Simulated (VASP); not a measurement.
# MoSe2 with PBE + D3(BJ): from relaxation to properties, part 2 of 9

How well does PBE + D3(BJ) reproduce what experiment finds for MoSe2? The cell is relaxed first, and properties follow on it. The start is a cell from a database of measured crystal structures.

VASP 6.6.1, plane waves and PAW; the level of theory is named at each step.

So far, gap on the k-mesh (eV): step 2 (relaxing cell and atoms (PBE + D3(BJ))) 0.822. The relaxed cell has a = 3.275, c = 12.697 Å (conventional setting).

The database entry behind the starting cell has ideal inner coordinates that were not refined, so it need not match the best structure at ambient conditions.

## 3. Second relaxation

Level of this step: PBE with D3(BJ); plane waves and PAW (Mo_sv, Se) (VASP).

A relaxation keeps the plane waves of the cell it began with, so it is repeated from the new cell, on a basis made for it.

Input file INCAR:

```
SYSTEM = MoSe2
PREC = Accurate
ENCUT = 400
EDIFF = 1E-06
NELM = 100
ISMEAR = 0
SIGMA = 0.05
LREAL = .FALSE.
ALGO = Normal
GGA = PE
IVDW = 12
NBANDS = 32
LASPH = .TRUE.
LORBIT = 11
LWAVE = .FALSE.
LCHARG = .FALSE.
KPAR = 4
IBRION = 2
NSW = 60
ISIF = 3
EDIFFG = -0.01
```

Input file POSCAR:

```
MoSe2
1.0
    3.2752663999      0.0000000000      0.0000000000
   -1.6376332000      2.8364639065      0.0000000000
    0.0000000000      0.0000000000     12.6966344002
Mo Se
2 4
Direct
    0.3333333333      0.6666666667      0.2500000000
    0.6666666667      0.3333333333      0.7500000000
    0.3333333333      0.6666666667      0.6180149227
    0.6666666667      0.3333333333      0.1180149227
    0.3333333333      0.6666666667      0.8819850773
    0.6666666667      0.3333333333      0.3819850773
```

Input file KPOINTS:

```
Automatic mesh
0
Gamma
8 8 2
0 0 0
```

Potentials, in the order of the species: Mo_sv and Se (PBE family, release 64).

The run is started by

```
$ mpirun -np 4 vasp_std
```

What it wrote:

```text
[... set-up lines as in an earlier step ...]
 entering main loop
       N       E                     dE             d eps       ncg     rms          rms(c)
DAV:   1     0.372775122028E+03    0.37278E+03   -0.25582E+04  1480   0.124E+03
DAV:   2    -0.222252745970E+02   -0.39500E+03   -0.38438E+03  1616   0.339E+02
DAV:   3    -0.413574825210E+02   -0.19132E+02   -0.18962E+02  1616   0.662E+01
DAV:   4    -0.417139816021E+02   -0.35650E+00   -0.35540E+00  1552   0.860E+00
DAV:   5    -0.417208703094E+02   -0.68887E-02   -0.68853E-02  1664   0.105E+00    0.252E+01
DAV:   6    -0.405193769043E+02    0.12015E+01   -0.13865E+01  1376   0.198E+01    0.757E+00
DAV:   7    -0.401648249734E+02    0.35455E+00   -0.90924E+00  1432   0.140E+01    0.669E+00
DAV:   8    -0.397910094984E+02    0.37382E+00   -0.14083E+00  1552   0.622E+00    0.176E+00
DAV:   9    -0.397958733645E+02   -0.48639E-02   -0.12922E-01  1584   0.177E+00    0.102E+00
DAV:  10    -0.397909570164E+02    0.49163E-02   -0.27769E-02  1592   0.984E-01    0.140E-01
DAV:  11    -0.397912060820E+02   -0.24907E-03   -0.11436E-03  1568   0.172E-01    0.587E-02
DAV:  12    -0.397911869459E+02    0.19136E-04   -0.27074E-04  1632   0.949E-02    0.172E-02
DAV:  13    -0.397912014050E+02   -0.14459E-04   -0.40093E-05  1480   0.329E-02    0.144E-02
DAV:  14    -0.397912017106E+02   -0.30555E-06   -0.93501E-06  1480   0.157E-02
   1 F= -.42677605E+02 E0= -.42677605E+02  d E =-.426776E+02
 curvature:   0.00 expect dE= 0.000E+00 dE for cont linesearch  0.000E+00
 trial: gam= 0.00000 g(F)=  0.164E-04 g(S)=  0.640E-05 ort = 0.000E+00 (trialstep = 0.100E+01)
 search vector abs. value=  0.228E-04
 reached required accuracy - stopping structural energy minimisation
```

Run time: 11 s. Hardware: 4 MPI ranks of Intel Xeon Platinum 8488C (Sapphire Rapids), shared host; peak memory 0.92 GiB; 42 s of CPU time.

From OUTCAR (step 3):

```text
  LATTYP: Found a hexagonal cell.
 ALAT       =     3.2752663999
 C/A-ratio  =     3.8765196018

 Found     20 irreducible k-points:

   ENCUT  =  400.0 eV  29.40 Ry    5.42 a.u.   5.34  5.34 20.70*2*pi/ulx,y,z

   NELECT =      52.0000    total number of electrons

 E-fermi :   6.9981

 k-point     1 :       0.0000    0.0000    0.0000
  band No.  band energies     occupation
    ...
     22       5.2984      2.00000
     23       5.2984      2.00000
     24       5.5702      2.00000
     25       6.1187      2.00000
     26       6.7815      2.00000
     27       9.2388      0.00000
     28       9.2388      0.00000
     29       9.3307      0.00000
     30       9.3307      0.00000
     31       9.3762      0.00000
    ...

 k-point     2 :       0.1250   -0.0000    0.0000
  band No.  band energies     occupation
    ...
     22       4.9694      2.00000
     23       5.2284      2.00000
     24       5.6183      2.00000
     25       6.1884      2.00000
     26       6.3779      2.00000
     27       8.7161      0.00000
     28       8.8327      0.00000
     29       9.0080      0.00000
     30       9.0355      0.00000
     31       9.0358      0.00000
    ...

 Edisp (eV)   -2.88640

  Total       0.01990     0.01990     0.00174    -0.00000    -0.00000     0.00000
  in kB       0.27037     0.27037     0.02366    -0.00000    -0.00000     0.00000
  external pressure =        0.19 kB  Pullay stress =        0.00 kB

  energy-cutoff  :      400.00
  volume of cell :      117.95
      direct lattice vectors                 reciprocal lattice vectors
     3.275266400  0.000000000  0.000000000     0.305318676  0.176275820  0.000000000
    -1.637633200  2.836463907  0.000000000     0.000000000  0.352551639  0.000000000
     0.000000000  0.000000000 12.696634400     0.000000000  0.000000000  0.078761030

 POSITION                                       TOTAL-FORCE (eV/Angst)
 -----------------------------------------------------------------------------------
     -0.00000      1.89098      3.17416        -0.000000      0.000000      0.000000
      1.63763      0.94549      9.52248         0.000000     -0.000000      0.000000
     -0.00000      1.89098      7.84671         0.000000      0.000000     -0.009221
      1.63763      0.94549      1.49839        -0.000000      0.000000     -0.009221
     -0.00000      1.89098     11.19824         0.000000     -0.000000      0.009221
      1.63763      0.94549      4.84992         0.000000     -0.000000      0.009221
 -----------------------------------------------------------------------------------
    total drift:                               -0.000000      0.000000     -0.000000

  FREE ENERGIE OF THE ION-ELECTRON SYSTEM (eV)
  ---------------------------------------------------
  free  energy   TOTEN  =       -42.6776048730 eV

  energy  without entropy=      -42.6776048730  energy(sigma->0) =      -42.67760487

 total charge
# of ion       s       p       d       tot
------------------------------------------
    1        2.275   6.188   3.957  12.420
    2        2.275   6.188   3.957  12.420
    3        1.481   2.330   0.066   3.877
    4        1.481   2.330   0.066   3.877
    5        1.481   2.330   0.066   3.877
    6        1.481   2.330   0.066   3.877
--------------------------------------------------
tot         10.473  21.697   8.178  40.349

[... 5 parts as in an earlier step ...]

[... 7 further parts left out ...]
```

CONTCAR:

```
MoSe2
   1.00000000000000
     3.2752663999000000    0.0000000000000000    0.0000000000000000
    -1.6376332000000000    2.8364639065000001    0.0000000000000000
     0.0000000000000000    0.0000000000000000   12.6966344002000007
  Mo              Se
     2     4
Direct
     0.3333333332999970    0.6666666667000030    0.2500000000000000
     0.6666666667000030    0.3333333332999970    0.7500000000000000
     0.3333333332999970    0.6666666667000030    0.6180149226999987
     0.6666666667000030    0.3333333332999970    0.1180149226999987
     0.3333333332999970    0.6666666667000030    0.8819850773000013
     0.6666666667000030    0.3333333332999970    0.3819850773000013
```

Little changed from the start: no atom moved by 0.005 Å and no cell edge by 0.1 %.

Numbers from this step:

* pressure: 0.01881 GPa
* SCF cycles over all ionic steps: 14
* gap on the k-mesh: 0.8222 eV

It ends with a largest force of 0.009 eV/Å and a pressure of 0.02 GPa. The volume moved by under 0.01 %: the run met its threshold at the first step.

## 4. Single point with fields (PBE + D3(BJ))

A single point on the relaxed cell gives a clean self-consistent state, with density, ELF and potential written out.

INCAR: that of step 3 with these lines changed.

```diff
@@ -15,7 +15,5 @@
 LWAVE = .FALSE.
-LCHARG = .FALSE.
-KPAR = 4
-IBRION = 2
-NSW = 60
-ISIF = 3
-EDIFFG = -0.01
+LCHARG = .TRUE.
+ISIF = 2
+LELF = .TRUE.
+LVHAR = .TRUE.
```

POSCAR is that of step 3.

KPOINTS is that of step 3.

The run is started by

```
$ mpirun -np 4 vasp_std
```

What it wrote:

```text
[banner, memory and clock lines left out]
running    4 mpi-ranks, on    1 nodes
 distrk:  each k-point on    4 cores,    1 groups
 distr:  one band on    1 cores,    4 groups

 POSCAR found type information on POSCAR MoSe
 POSCAR found :  2 types and       6 ions
 LDA part: xc-table for (Slater+PW92), standard interpolation
 POSCAR, INCAR and KPOINTS ok, starting setup
 FFT: planning ... GRIDC
 FFT: planning ... GRID_SOFT
 FFT: planning ... GRID
 WAVECAR not read
 entering main loop
       N       E                     dE             d eps       ncg     rms          rms(c)
DAV:   1     0.372775122029E+03    0.37278E+03   -0.25582E+04  1480   0.124E+03
DAV:   2    -0.222252745973E+02   -0.39500E+03   -0.38438E+03  1616   0.339E+02
DAV:   3    -0.413574825211E+02   -0.19132E+02   -0.18962E+02  1616   0.662E+01
DAV:   4    -0.417139816024E+02   -0.35650E+00   -0.35540E+00  1552   0.860E+00
DAV:   5    -0.417208703096E+02   -0.68887E-02   -0.68853E-02  1664   0.105E+00    0.252E+01
DAV:   6    -0.405193769045E+02    0.12015E+01   -0.13865E+01  1376   0.198E+01    0.757E+00
DAV:   7    -0.401648249735E+02    0.35455E+00   -0.90924E+00  1432   0.140E+01    0.669E+00
DAV:   8    -0.397910094986E+02    0.37382E+00   -0.14083E+00  1552   0.622E+00    0.176E+00
DAV:   9    -0.397958733647E+02   -0.48639E-02   -0.12922E-01  1584   0.177E+00    0.102E+00
DAV:  10    -0.397909570165E+02    0.49163E-02   -0.27769E-02  1592   0.984E-01    0.140E-01
DAV:  11    -0.397912060822E+02   -0.24907E-03   -0.11436E-03  1568   0.172E-01    0.587E-02
DAV:  12    -0.397911869461E+02    0.19136E-04   -0.27074E-04  1632   0.949E-02    0.172E-02
DAV:  13    -0.397912014052E+02   -0.14459E-04   -0.40093E-05  1480   0.329E-02    0.144E-02
DAV:  14    -0.397912017107E+02   -0.30552E-06   -0.93501E-06  1480   0.157E-02
   1 F= -.42677605E+02 E0= -.42677605E+02  d E =-.156203E-11
```

The job ended after 11 s (4 MPI ranks; peak memory 0.6 GiB; 40 s of CPU time).

From OUTCAR (step 4):

```text
 Found     20 irreducible k-points:

   NELECT =      52.0000    total number of electrons

 E-fermi :   6.9981

 Edisp (eV)   -2.88640

  Total       0.01990     0.01990     0.00174    -0.00000     0.00000    -0.00000
  in kB       0.27037     0.27037     0.02366    -0.00000     0.00000    -0.00000
  external pressure =        0.19 kB  Pullay stress =        0.00 kB

 POSITION                                       TOTAL-FORCE (eV/Angst)
 -----------------------------------------------------------------------------------
     -0.00000      1.89098      3.17416        -0.000000      0.000000      0.000000
      1.63763      0.94549      9.52248        -0.000000      0.000000      0.000000
     -0.00000      1.89098      7.84671         0.000000      0.000000     -0.009221
      1.63763      0.94549      1.49839         0.000000      0.000000     -0.009221
     -0.00000      1.89098     11.19824         0.000000     -0.000000      0.009221
      1.63763      0.94549      4.84992         0.000000     -0.000000      0.009221
 -----------------------------------------------------------------------------------
    total drift:                               -0.000000      0.000000     -0.000000

  FREE ENERGIE OF THE ION-ELECTRON SYSTEM (eV)
  ---------------------------------------------------
  free  energy   TOTEN  =       -42.6776048731 eV

  energy  without entropy=      -42.6776048731  energy(sigma->0) =      -42.67760487

[... 17 parts as in an earlier step ...]
```

Numbers from this step:

| Quantity | Value |
| --- | --- |
| SCF cycles | 14 |

Valence electrons inside each PAW sphere by angular momentum. Sphere charges, by row:

| atom | s (e) | p (e) | d (e) | tot (e) |
| --- | --- | --- | --- | --- |
| Mo1 | 2.275 | 6.188 | 3.957 | 12.42 |
| Mo2 | 2.275 | 6.188 | 3.957 | 12.42 |
| Se3 | 1.481 | 2.33 | 0.066 | 3.877 |
| Se4 | 1.481 | 2.33 | 0.066 | 3.877 |
| Se5 | 1.481 | 2.33 | 0.066 | 3.877 |
| Se6 | 1.481 | 2.33 | 0.066 | 3.877 |

Valence density in the ac plane at fractional y = 0.333, with atoms of Mo and Se within 0.2 Å of it. It is the smooth field of the valence electrons, not physical close to the nuclei.

Ten steps, logarithmic in the rise over the least value, from '_' (0.0 e/Å³) to '@' (7.0 e/Å³), each cell a mean:
```
................________________..
::----------::::......____......::
--==========----::::::..::::::::--
--==========----------------------
--------------==++**##%%####**++==
==--::::::--==**%%@@@@@@@@@@%%##++
------::----==++##%%@@@@@@@@%%**++
--------------====++******++++==--
============--------::::::::------
--========------::::........::::--
::::::--::::::......________......
..............__..............____
..________....::::------------::::
::::......::--====++++++++++++==--
--::::::::--==++++++--__..==++++==
----::::::--====++++======++++++==
--------------==================--
====++++++==----------------------
--==========----------------------
--------------====++++++++++++====
==--::::::--==++++++==::::==++++==
--::::..::::--==++++==----==++++==
::....__....::--====++++++++====--
..__________......::::::::::::....
```
Columns run along a (3.3 Å), rows up along c (12.7 Å). Atoms in or near the plane, at fractional coordinates: Mo at (0.67, 0.75), Se at (0.67, 0.12), Se at (0.67, 0.38).

ELF in the ac plane at fractional y = 0.333, with atoms of Mo and Se within 0.2 Å of it. It is the smooth field of the valence electrons, not physical close to the nuclei.

Ten even steps from '0' (0.04) to '9' (0.92), each cell a mean:
```
23444310000000001
67887754210000124
78888775421111246
67777764322222235
34554322356665432
12232124776456763
12333223677667752
45666543234443223
77887775422112346
78888765321001246
56777642100000013
01221100011111000
20000125789998864
63001478999999998
74212589886567898
64212578887667888
31111235666666664
12333211222222221
12222222333443332
42111356777777776
74213578886557888
74112589988778998
52000368999999997
00000012456776532
```
Columns run along a (3.3 Å), rows up along c (12.7 Å). Atoms in or near the plane, at fractional coordinates: Mo at (0.67, 0.75), Se at (0.67, 0.12), Se at (0.67, 0.38).

Electrostatic potential energy in the ac plane at fractional y = 0.333, with atoms of Mo and Se within 0.2 Å of it. With pseudopotentials it is smooth inside the atoms' cores, unlike the true potential.

Values in eV, 24 rows by 14 columns, each cell a mean:
```
  3   2   2   2   3   3   3   4   4   4   4   4   3   3
 -1  -2  -3  -3  -1   0   2   3   3   3   3   3   2   1
 -4  -7 -11 -10  -6  -2   0   1   2   2   2   2   1  -1
 -3  -4  -6  -5  -4  -2  -2  -3  -4  -6  -5  -3  -2  -2
 -3  -1  -1  -1  -2  -6 -16 -28 -37 -41 -40 -33 -22 -10
 -7  -1   0   0  -3 -17 -37 -49 -51 -51 -51 -51 -44 -27
 -5  -1   0   0  -3 -13 -31 -45 -50 -51 -51 -49 -39 -22
 -2  -2  -2  -2  -2  -3  -8 -16 -23 -27 -25 -19 -12  -5
 -4  -6  -9  -8  -5  -2  -1   0   0   0   0   0   0  -2
 -3  -6  -8  -8  -5  -2   0   2   3   3   3   2   1   0
  1   0  -1   0   0   1   2   3   3   4   4   3   3   2
  3   3   3   3   3   3   3   3   3   3   3   3   3   3
  3   3   4   3   3   2   1   0  -2  -4  -3  -1   0   2
  0   2   3   3   1  -3 -11 -26 -37 -40 -39 -33 -19  -6
 -2   0   2   2  -1  -9 -31 -47 -39 -24 -30 -45 -42 -19
 -2   0   0   0  -1  -6 -19 -37 -45 -44 -45 -43 -29 -10
 -3  -5  -6  -6  -4  -3  -4  -6 -11 -14 -13  -9  -5  -3
 -9 -16 -19 -19 -13  -6  -2  -1   0   0   0   0  -1  -3
 -7 -12 -15 -14 -10  -5  -2  -2  -1  -1  -1  -1  -2  -3
 -2  -2  -2  -2  -2  -3  -7 -16 -25 -30 -28 -21 -11  -4
 -3   0   1   1  -1  -8 -27 -45 -44 -34 -38 -46 -38 -16
 -2   1   2   2   0  -7 -26 -44 -43 -34 -38 -46 -37 -15
  1   3   3   3   2   0  -4 -13 -22 -26 -24 -17  -8  -2
  3   4   4   4   3   3   3   2   1   1   1   2   2   3
```
Columns run along a (3.3 Å; values clipped at the 3rd and 97th percentile), rows up along c (12.7 Å). Atoms in or near the plane, at fractional coordinates: Mo at (0.67, 0.75), Se at (0.67, 0.12), Se at (0.67, 0.38).

In this run the pressure is 0.02 GPa, small enough to go on.

[end of part 2 of 9]

[Lines on the potential files, build, host, timing and source positions are cut from VASP's logs without a mark.]

[Logs are printed without paths, hosts, clocks, repeated set-up lines and the standing remarks that a program may print on its own settings, such as how far it seeks lower states.]

[Hosts, paths, dates, database ids (printed as entryN), source tags and the programs' standing remarks are cut or masked in the printed files.]

[A measured line is paired with the nearest computed mode of its activity, which favours agreement.]

[In band tables of VASP the shares of atoms and orbitals are scaled to a sum of 1 inside the atoms' spheres.]
